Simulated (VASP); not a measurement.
# CsZn4As3 (P4/mmm) in VASP: a series of runs, part 2 of 2

VASP 6.6.1.

### Step 3. Single point, r2SCAN

This run uses another cell than the first one, of 22.36 Å³/atom.

POSCAR reads:

```
CsZn4As3
1.0
    4.1191714700      0.0000000000      0.0000000000
    0.0000000000      4.1191714700      0.0000000000
    0.0000000000      0.0000000000     10.5421820900
Cs Zn As
1 4 3
Direct
    0.0000000000      0.0000000000      0.5000000000
    0.0000000000      0.5000000000      0.1546125944
    0.5000000000      0.0000000000      0.1546125944
    0.0000000000      0.5000000000      0.8453874056
    0.5000000000      0.0000000000      0.8453874056
    0.5000000000      0.5000000000      0.2844119396
    0.5000000000      0.5000000000      0.7155880604
    0.0000000000      0.0000000000      0.0000000000
```

INCAR.step1 reads:

```
SYSTEM = CsZn4As3
ALGO = Normal ; EDIFF = 1E-4
ENCUT = 520 ; GGA = PE
ISMEAR = -1 ; LASPH = .True.
LCHARG = .False. ; LREAL = .False.
LWAVE = .True. ; NBANDS = 46
NELM = 60 ; PREC = Accurate
SIGMA = 0.1
```

INCAR.step2 reads:

```
SYSTEM = CsZn4As3
ALGO = Normal ; EDIFF = 1E-6
ENCUT = 520 ; ISIF = 2
ISMEAR = -1 ; ISTART = 1
LASPH = .True. ; LCHARG = .True.
LELF = .True. ; LMIXTAU = .True.
LREAL = .False. ; LVHAR = .True.
LWAVE = .False. ; METAGGA = R2SCAN
NBANDS = 46 ; NELM = 60
PREC = Accurate ; SIGMA = 0.1
```

KPOINTS reads:

```
k-points
0
Gamma
  8 8 3
  0 0 0
```

Potentials or basis: VASP PAW PBE potentials, release 64 (Cs_sv, Zn, As).

The run is started by

```sh
> cat potpaw_PBE.64/Cs_sv/POTCAR potpaw_PBE.64/Zn/POTCAR potpaw_PBE.64/As/POTCAR > POTCAR
> cp INCAR.step1 INCAR
> mpirun -np 1 vasp_std > vasp.out
> cp INCAR.step2 INCAR
> mpirun -np 1 vasp_std > vasp.out
```

OUTCAR:

```text
SYSTEM = CsZn4As3
   EDIFF = 1E-6
   ENCUT = 520
   ISIF = 2
   ISMEAR = -1
   ISTART = 1
   LASPH = .True.
   LREAL = .False.
   METAGGA = R2SCAN
   NELM = 60
   PREC = Accurate

 ion  position               nearest neighbor table
   1  0.000  0.000  0.500-
   2  0.000  0.500  0.155-   6 2.47   6 2.47   8 2.63   8 2.63   3 2.91   3 2.91   3 2.91   3 2.91

   3  0.500  0.000  0.155-   6 2.47   6 2.47   8 2.63   8 2.63   2 2.91   2 2.91   2 2.91   2 2.91

   4  0.000  0.500  0.845-   7 2.47   7 2.47   8 2.63   8 2.63   5 2.91   5 2.91   5 2.91   5 2.91

   5  0.500  0.000  0.845-   7 2.47   7 2.47   8 2.63   8 2.63   4 2.91   4 2.91   4 2.91   4 2.91

   6  0.500  0.500  0.284-   2 2.47   3 2.47   3 2.47   2 2.47
   7  0.500  0.500  0.716-   4 2.47   5 2.47   5 2.47   4 2.47
   8  0.000  0.000  0.000-   2 2.63   3 2.63   4 2.63   5 2.63   2 2.63   4 2.63   3 2.63   5 2.63

  LATTYP: Found a simple tetragonal cell.
 ALAT       =     4.1191714700
 C/A-ratio  =     2.5592967340

  Lattice vectors:

 A1 = (   4.1191714700,   0.0000000000,   0.0000000000)
 A2 = (   0.0000000000,   4.1191714700,   0.0000000000)
[... 196 lines left out ...]
  band No.  band energies     occupation
      1     -19.8602      2.00000
      2      -9.9803      2.00000
      3      -9.1088      2.00000
      4      -8.3792      2.00000
      5      -6.2549      2.00000
      6      -5.9785      2.00000
[... 1165 lines left out ...]
     45       8.7026      0.00000
     46       8.9393      0.00000

 [... further k-points ...]

------------------------ aborting loop because EDIFF is reached ----------------------------------------

  FORCE on cell =-STRESS in cart. coord.  units (eV):
  Direction    XX          YY          ZZ          XY          YZ          ZX
  --------------------------------------------------------------------------------------
  -------------------------------------------------------------------------------------
  Total        2.3547232      2.3547232      1.8566266      0.0000000      0.0000000      0.0000000
  in kB       21.0911463     21.0911463     16.6297187      0.0000000      0.0000000      0.0000000
  external PRESSURE =      19.6040038 kB  Pullay stress =       0.0000000 kB

 VOLUME and BASIS-vectors are now :
 -----------------------------------------------------------------------------
  energy-cutoff  :      520.00
  volume of cell :      178.88
      direct lattice vectors                 reciprocal lattice vectors
     4.119171470  0.000000000  0.000000000     0.242767267  0.000000000  0.000000000
     0.000000000  4.119171470  0.000000000     0.000000000  0.242767267  0.000000000
     0.000000000  0.000000000 10.542182090     0.000000000  0.000000000  0.094857022

 POSITION                                       TOTAL-FORCE (eV/Angst)
 -----------------------------------------------------------------------------------
      0.00000      0.00000      5.27109        -0.000000     -0.000000      0.000000
      0.00000      2.05959      1.62995        -0.000000     -0.000000     -0.029292
      2.05959      0.00000      1.62995        -0.000000     -0.000000     -0.029292
      0.00000      2.05959      8.91223         0.000000     -0.000000      0.029292
      2.05959      0.00000      8.91223         0.000000      0.000000      0.029292
      2.05959      2.05959      2.99832        -0.000000      0.000000      0.026934
      2.05959      2.05959      7.54386        -0.000000     -0.000000     -0.026934
      0.00000      0.00000      0.00000        -0.000000     -0.000000      0.000000
 -----------------------------------------------------------------------------------
    total drift:                                0.000000      0.000000      0.000000

  FREE ENERGIE OF THE ION-ELECTRON SYSTEM (eV)
  ---------------------------------------------------
  free  energy   TOTEN  =      -107.9380504438 eV

  energy  without entropy=     -107.9306423363  energy(sigma->0) =     -107.93434639
```

OSZICAR.step1:

```text
N       E                     dE             d eps       ncg     rms          rms(c)
DAV:   1     0.538091331120E+03    0.53809E+03   -0.32442E+04  2760   0.180E+03
DAV:   2     0.417688817987E+02   -0.49632E+03   -0.47896E+03  2768   0.408E+02
DAV:   3    -0.208356059527E+02   -0.62604E+02   -0.61469E+02  3094   0.137E+02
DAV:   4    -0.234337688404E+02   -0.25982E+01   -0.25905E+01  3200   0.257E+01
DAV:   5    -0.234604456548E+02   -0.26677E-01   -0.26668E-01  3172   0.267E+00    0.850E+00
DAV:   6    -0.215767676157E+02    0.18837E+01   -0.51477E+00  3658   0.363E+01    0.691E+00
DAV:   7    -0.215785143075E+02   -0.17467E-02   -0.24208E+00  3048   0.747E+00    0.314E+00
DAV:   8    -0.215684365472E+02    0.10078E-01   -0.68548E-02  3296   0.228E+00    0.102E+00
DAV:   9    -0.215673077910E+02    0.11288E-02   -0.20326E-02  3348   0.157E+00    0.132E-01
DAV:  10    -0.215675102709E+02   -0.20248E-03   -0.19388E-03  3094   0.339E-01    0.997E-02
DAV:  11    -0.215677514163E+02   -0.24115E-03   -0.10026E-03  2856   0.133E-01    0.470E-02
DAV:  12    -0.215677106253E+02    0.40791E-04   -0.15600E-04  2468   0.867E-02
   1 F= -.21567711E+02 E0= -.21561372E+02  d E =-.126773E-01
```

Run time: 7.7 min. Hardware: 1 thread of AMD EPYC 9R45 (Zen 5), shared host; peak memory 0.41 GiB.

What came out:

```yaml
Free_energy: -107.9381 eV
Pressure: 2.0 GPa
Largest_force: 0.029 eV/Å
Band_gap_on_the_k_mesh: 0.25 eV
```

Forces on the atoms (eV/Å):
```
Cs   0.000  0.000  0.000
Zn   0.000  0.000 -0.029
Zn   0.000  0.000 -0.029
Zn   0.000  0.000  0.029
Zn   0.000  0.000  0.029
As   0.000  0.000  0.027
As   0.000  0.000 -0.027
As   0.000  0.000  0.000
```

Stress tensor (GPa, compression positive):
```
2.11 0.00 0.00
0.00 2.11 0.00
0.00 0.00 1.66
```

Levels at points of the mesh, in eV from the valence-band top:
| k point | band 32 | band 33 | band 34 | band 35 | band 36 | band 37 | band 38 | band 39 | band 40 | band 41 |
| --- | --- | --- | --- | --- | --- | --- | --- | --- | --- | --- |
| (0.00, 0.00, 0.00) | -1.69 | -1.69 | -0.20 | 0.00 | 0.00 | 0.25 | 1.29 | 1.76 | 1.79 | 2.58 |
| (0.50, 0.00, 0.00) | -1.62 | -1.39 | -1.16 | -0.95 | -0.74 | 1.20 | 1.72 | 2.89 | 3.00 | 3.78 |
| (0.50, 0.50, 0.00) | -4.09 | -3.12 | -2.89 | -2.89 | -2.10 | 0.88 | 1.30 | 1.30 | 2.18 | 4.45 |

Caveat: semilocal functionals underestimate gaps, and a narrow one can read as zero; the PAW data sets were made with another functional, which shifts forces and pressure a little; spin-orbit coupling is left out, which moves the levels of the heavy elements. A k mesh can miss the band edges.
